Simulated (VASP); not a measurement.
# ZrHg (P4mm) in VASP: a series of runs, part 2 of 2

VASP 6.6.1. Earlier steps stand in the parts before.

## 3. Single point, r2SCAN

POSCAR reads:

```
ZrHg
1.0
    3.1470000000      0.0000000000      0.0000000000
    0.0000000000      3.1470000000      0.0000000000
    0.0000000000      0.0000000000      4.1700000000
Zr Hg
1 1
Direct
    0.5000000000      0.5000000000      0.5000000000
    0.0000000000      0.0000000000     -0.0179856115
```

INCAR.step1 reads:

```
SYSTEM = ZrHg
ALGO     = Normal         ! electronic algorithm
EDIFF    = 1E-4           ! SCF threshold, eV
ENCUT    = 520            ! plane-wave cutoff, eV
GGA      = PE             ! functional
ISMEAR   = 0              ! smearing method
LASPH    = .TRUE.         ! aspherical terms in the spheres
LCHARG   = .FALSE.        ! write CHGCAR
LREAL    = .FALSE.        ! projectors in reciprocal space
LWAVE    = .TRUE.         ! write WAVECAR
NBANDS   = 19             ! bands
NELM     = 60             ! most SCF steps
PREC     = Accurate       ! precision mode
SIGMA    = 0.15           ! smearing width, eV
```

INCAR.step2 reads:

```
SYSTEM = ZrHg
ALGO     = Normal         ! electronic algorithm
EDIFF    = 1E-6           ! SCF threshold, eV
ENCUT    = 520            ! plane-wave cutoff, eV
ISIF     = 2              ! what is computed and relaxed
ISMEAR   = 0              ! smearing method
ISTART   = 1            
LASPH    = .TRUE.         ! aspherical terms in the spheres
LCHARG   = .TRUE.         ! write CHGCAR
LELF     = .TRUE.         ! ELF
LMIXTAU  = .TRUE.       
LREAL    = .FALSE.        ! projectors in reciprocal space
LVHAR    = .TRUE.       
LWAVE    = .FALSE.        ! write WAVECAR
METAGGA  = R2SCAN         ! meta-GGA
NBANDS   = 19             ! bands
NELM     = 60             ! most SCF steps
PREC     = Accurate       ! precision mode
SIGMA    = 0.15           ! smearing width, eV
```

KPOINTS reads:

```
k-points
0
G
  16 16 12
  0 0 0
```

Potentials or basis: VASP PAW PBE potentials, release 64 (Zr_sv, Hg).

On the command line:

```console
$ cat potpaw_PBE.64/Zr_sv/POTCAR potpaw_PBE.64/Hg/POTCAR > POTCAR
$ cp INCAR.step1 INCAR
$ mpirun -np 1 vasp_std > vasp.out
$ cp INCAR.step2 INCAR
$ mpirun -np 1 vasp_std > vasp.out
```

OUTCAR:

```text
SYSTEM = ZrHg
   EDIFF = 1E-6
   ENCUT = 520
   ISIF = 2
   ISMEAR = 0
   ISTART = 1
   LASPH = .TRUE.
   LREAL = .FALSE.
   METAGGA = R2SCAN
   NELM = 60
   PREC = Accurate

 ion  position               nearest neighbor table
   1  0.500  0.500  0.500-   2 3.00   2 3.00   2 3.00   2 3.00   2 3.10   2 3.10   2 3.10   2 3.10

   2  0.000  0.000  0.982-   1 3.00   1 3.00   1 3.00   1 3.00   1 3.10   1 3.10   1 3.10   1 3.10

  LATTYP: Found a simple tetragonal cell.
 ALAT       =     3.1470000000
 C/A-ratio  =     1.3250714967

  Lattice vectors:

 A1 = (   3.1470000000,   0.0000000000,   0.0000000000)
 A2 = (   0.0000000000,   3.1470000000,   0.0000000000)
 A3 = (   0.0000000000,   0.0000000000,   4.1700000000)

Analysis of symmetry for initial positions (statically):
=====================================================================
 Subroutine PRICEL returns:
 Original cell was already a primitive cell.

 Routine SETGRP: Setting up the symmetry group for a
 simple tetragonal supercell.

 Subroutine GETGRP returns: Found  8 space group operations
 (whereof  8 operations were pure point group operations)
 out of a pool of 16 trial point group operations.

The static configuration has the point symmetry C_4v.

Analysis of symmetry for dynamics (positions and initial velocities):
=====================================================================
 Subroutine PRICEL returns:
 Original cell was already a primitive cell.

 Routine SETGRP: Setting up the symmetry group for a
 simple tetragonal supercell.

 Subroutine GETGRP returns: Found  8 space group operations
 (whereof  8 operations were pure point group operations)
 out of a pool of 16 trial point group operations.

The dynamic configuration has the point symmetry C_4v.

 Subroutine INISYM returns: Found  8 space group operations
 (whereof  8 operations are pure point group operations),
 and found     1 'primitive' translations

----------------------------------------------------------------------------------------

                                     Primitive cell

  volume of cell :      41.2980
[... 104 lines left out ...]
   ISMEAR =     0;   SIGMA  =   0.15  broadening in eV -4-tet -1-fermi 0-gaus
   EFERMI_NEDOS =   21; number of points for ismear=-14 and -15
   IALGO  =     38    algorithm
   IMIX   =      4    mixing-type and parameters
     AMIX     =   0.40;   BMIX     =  1.00
     AMIX_MAG =   1.60;   BMIX_MAG =  1.00
  volume/ion in A,a.u.               =      20.65       139.35
  Fermi-wavevector in a.u.,A,eV,Ry     =   1.366162  2.581671 25.393879  1.866397
  Thomas-Fermi vector in A             =   2.492326
   LORBIT       =      0    0 simple, 1 ext, 2 COOP (PROOUT), +10 PAW based schemes
   METAGGA = R2SCAN    functional components
   LHFCALC =     F    Hartree Fock is set to
   AEXX    =    0.0000 exact exchange contribution
   IVDW    =     0    specifies the selected vdW correction
   LEPSILON=     F    determine dielectric tensor
   LRPA    =     F    only Hartree local field effects (RPA)
 non-spin polarized calculation
 Gauss-broadening in eV      SIGMA  =   0.15
  energy-cutoff  :      520.00
  volume of cell :       41.30
 maximum number of plane-waves:      1144
 NGX is ok and might be reduce to    24
   NGX = 11   NGY = 11   NGZ = 15

 number of electron      24.0000001 magnetization

 Free energy of the ion-electron system (eV)
  ---------------------------------------------------
  ext. energy  EPLUGINS =         0.00000000
  ---------------------------------------------------
  free energy    TOTEN  =       -72.55331882 eV

  energy without entropy =      -72.53105267  energy(sigma->0) =      -72.54218575

 E-fermi :   7.2253     XC(G=0): -12.6074

 val. band max:        7.2216511536   @ k =   0.3125   0.0000   0.5000
 cond. band min:       7.2273129527   @ k =   0.2500   0.2500   0.0000
 fundamental gap:      0.0056617991
 Fermi energy:         7.2252530610

 k-point     1 :       0.0000    0.0000    0.0000
  band No.  band energies     occupation
      1     -43.4619      2.00000
      2     -20.9395      2.00000
      3     -20.4261      2.00000
      4     -20.4261      2.00000
      5      -2.1271      2.00000
      6      -1.5257      2.00000
[... 505 lines left out ...]
      6      -0.9065      2.00000
[... 11 lines left out ...]
     18      18.0218      0.00000
     19      18.2264      0.00000

 [... further k-points ...]
[... 5 lines left out ...]
  --------------------------------------------------------------------------------------
  -------------------------------------------------------------------------------------
  Total        0.8805662      0.8805662      1.1779409      0.0000000      0.0000000      0.0000000
  in kB       34.1619814     34.1619814     45.6987729      0.0000000      0.0000000      0.0000000
  external PRESSURE =      38.0075786 kB  Pullay stress =       0.0000000 kB

 VOLUME and BASIS-vectors are now :
 -----------------------------------------------------------------------------
  energy-cutoff  :      520.00
  volume of cell :       41.30
      direct lattice vectors                 reciprocal lattice vectors
     3.147000000  0.000000000  0.000000000     0.317762949  0.000000000  0.000000000
     0.000000000  3.147000000  0.000000000     0.000000000  0.317762949  0.000000000
     0.000000000  0.000000000  4.170000000     0.000000000  0.000000000  0.239808153

 POSITION                                       TOTAL-FORCE (eV/Angst)
 -----------------------------------------------------------------------------------
      1.57350      1.57350      2.08500         0.000000     -0.000000     -0.417113
      0.00000      0.00000      4.09500         0.000000      0.000000      0.417113
 -----------------------------------------------------------------------------------
    total drift:                                0.000000      0.000000     -0.000184

  FREE ENERGIE OF THE ION-ELECTRON SYSTEM (eV)
  ---------------------------------------------------
  free  energy   TOTEN  =       -72.5533188232 eV

  energy  without entropy=      -72.5310526696  energy(sigma->0) =      -72.54218575
```

Wall time 2.9 min (1 thread of Intel Xeon 6975P-C (Granite Rapids), shared host); peak memory 0.36 GiB.

Results:

| Item | Value |
| --- | --- |
| Free energy | -72.5533 eV |
| Pressure | 3.8 GPa |
| Largest force | 0.417 eV/Å |
| Band gap on the k mesh | zero (bands 12 and 13 overlap by 1.31 eV) |

Forces on the atoms (eV/Å):
```
Zr   0.000  0.000 -0.417
Hg   0.000  0.000  0.417
```

Stress tensor (GPa, compression positive):
```
3.42 0.00 0.00
0.00 3.42 0.00
0.00 0.00 4.57
```

Levels at points of the mesh, in eV from the Fermi level:
```tsv
k point	band 10	band 11	band 12	band 13	band 14	band 15
(0.00, 0.00, 0.00)	-7.09	-0.88	-0.50	1.70	3.56	3.56
(0.50, 0.00, 0.00)	-4.00	-3.87	-1.38	-0.56	1.96	3.34
(0.50, 0.50, 0.00)	-3.13	0.40	0.40	1.84	1.84	2.07
(0.00, 0.00, 0.50)	-6.62	-4.71	-1.25	1.62	2.07	2.07
(0.50, 0.00, 0.50)	-4.53	-1.42	-0.43	-0.29	2.80	3.43
(0.50, 0.50, 0.50)	-2.86	-2.25	-2.25	-0.06	3.20	5.96
```

Caveat: the cell differs from its parent crystal (all Hg atoms moved +0.075 Å, as atom 2 towards its neighbour atom 2 (Hg) at 4.170 Å); the cell stands under pressure; the PAW data sets were made with another functional, which shifts forces and pressure a little; spin-orbit coupling is left out, which moves the levels of the heavy elements.

## 4. Single point, r2SCAN

Edit POSCAR of step 3 so:

```diff
@@ -9,2 +9,2 @@
     0.5000000000      0.5000000000      0.5000000000
-    0.0000000000      0.0000000000     -0.0179856115
+    0.0000000000      0.0000000000      0.0119904077
```

INCAR.step1 reads:

```
PREC = Accurate
ENCUT = 520
ISMEAR = 0
SIGMA = 0.15
LREAL = False
LASPH = True
NELM = 60
NBANDS = 19
GGA = PE
ALGO = Normal
EDIFF = 1E-4
LWAVE = True
LCHARG = False
```

INCAR.step2 reads:

```
PREC = Accurate
ENCUT = 520
EDIFF = 1E-6
ISMEAR = 0
SIGMA = 0.15
LREAL = False
LASPH = True
NELM = 60
ALGO = Normal
ISIF = 2
LWAVE = False
LCHARG = False
METAGGA = R2SCAN
LMIXTAU = True
NBANDS = 19
ISTART = 1
```

KPOINTS reads:

```
regular mesh
0
Gamma
  16 16 12
```

On the command line:

```console
$ cat potpaw_PBE.64/Zr_sv/POTCAR potpaw_PBE.64/Hg/POTCAR > POTCAR
$ cp INCAR.step1 INCAR
$ mpirun -np 1 vasp_std > vasp.out
$ cp INCAR.step2 INCAR
$ mpirun -np 1 vasp_std > vasp.out
```

Run time: 2.9 min. Hardware: 1 thread of Intel Xeon 6975P-C (Granite Rapids), shared host; peak memory 0.36 GiB.

Results (log left out):

```yaml
Free_energy: -72.5619 eV
Pressure: 3.7 GPa
Largest_force: 0.274 eV/Å
Band_gap_on_the_k_mesh: zero (bands 12 and 13 overlap by 1.32 eV)
```

Forces in eV/Å, atoms in the order of the input:
```
Zr   0.000  0.000  0.274
Hg   0.000  0.000 -0.274
```

Stress tensor (GPa, compression positive):
```
3.23 0.00 0.00
0.00 3.23 0.00
0.00 0.00 4.51
```

Levels at points of the mesh, in eV from the Fermi level:
```
           k point  band 9  band 10  band 11  band 12  band 13  band 14  band 15  band 16
(0.00, 0.00, 0.00)   -7.51    -7.08    -0.88    -0.48     1.68     3.56     3.56     4.67
(0.50, 0.00, 0.00)   -7.34    -3.99    -3.87    -1.39    -0.56     1.96     3.34     6.34
(0.50, 0.50, 0.00)   -6.46    -3.12     0.41     0.41     1.84     1.84     2.08     4.96
(0.00, 0.00, 0.50)   -7.07    -6.61    -4.71    -1.25     1.61     2.07     2.07     4.55
(0.50, 0.00, 0.50)   -7.38    -4.52    -1.41    -0.43    -0.28     2.80     3.44     3.59
(0.50, 0.50, 0.50)   -6.46    -2.85    -2.25    -2.25    -0.07     3.19     5.96     7.07
```

Caveat: the cell differs from its parent crystal (all Hg atoms moved -0.050 Å, as atom 2 towards its neighbour atom 2 (Hg) at 4.170 Å); the cell stands under pressure; the PAW data sets were made with another functional, which shifts forces and pressure a little; spin-orbit coupling is left out, which moves the levels of the heavy elements.

## 5. The runs side by side

| cell | gap on the mesh (eV) | pressure (GPa) | largest force (eV/Å) |
| --- | --- | --- | --- |
| as given, atomic positions A | none | 4.0 | 0.57 |
| as given, atomic positions B | none | 3.8 | 0.42 |
| as given, atomic positions C | none | 3.7 | 0.27 |

Alike in all rows: task single point; level r2SCAN; potentials or basis VASP PAW PBE potentials, release 64 (Zr_sv, Hg); no spin polarisation; k mesh 16 × 16 × 12; cutoff (eV) 520; smearing gaussian 0.15 eV.

Caveats: the cell stands under pressure; the PAW data sets were made with another functional, which shifts forces and pressure a little; spin-orbit coupling is left out, which moves the levels of the heavy elements.

Total energies depend on the potentials used, so only differences within one code and one set of settings carry meaning.
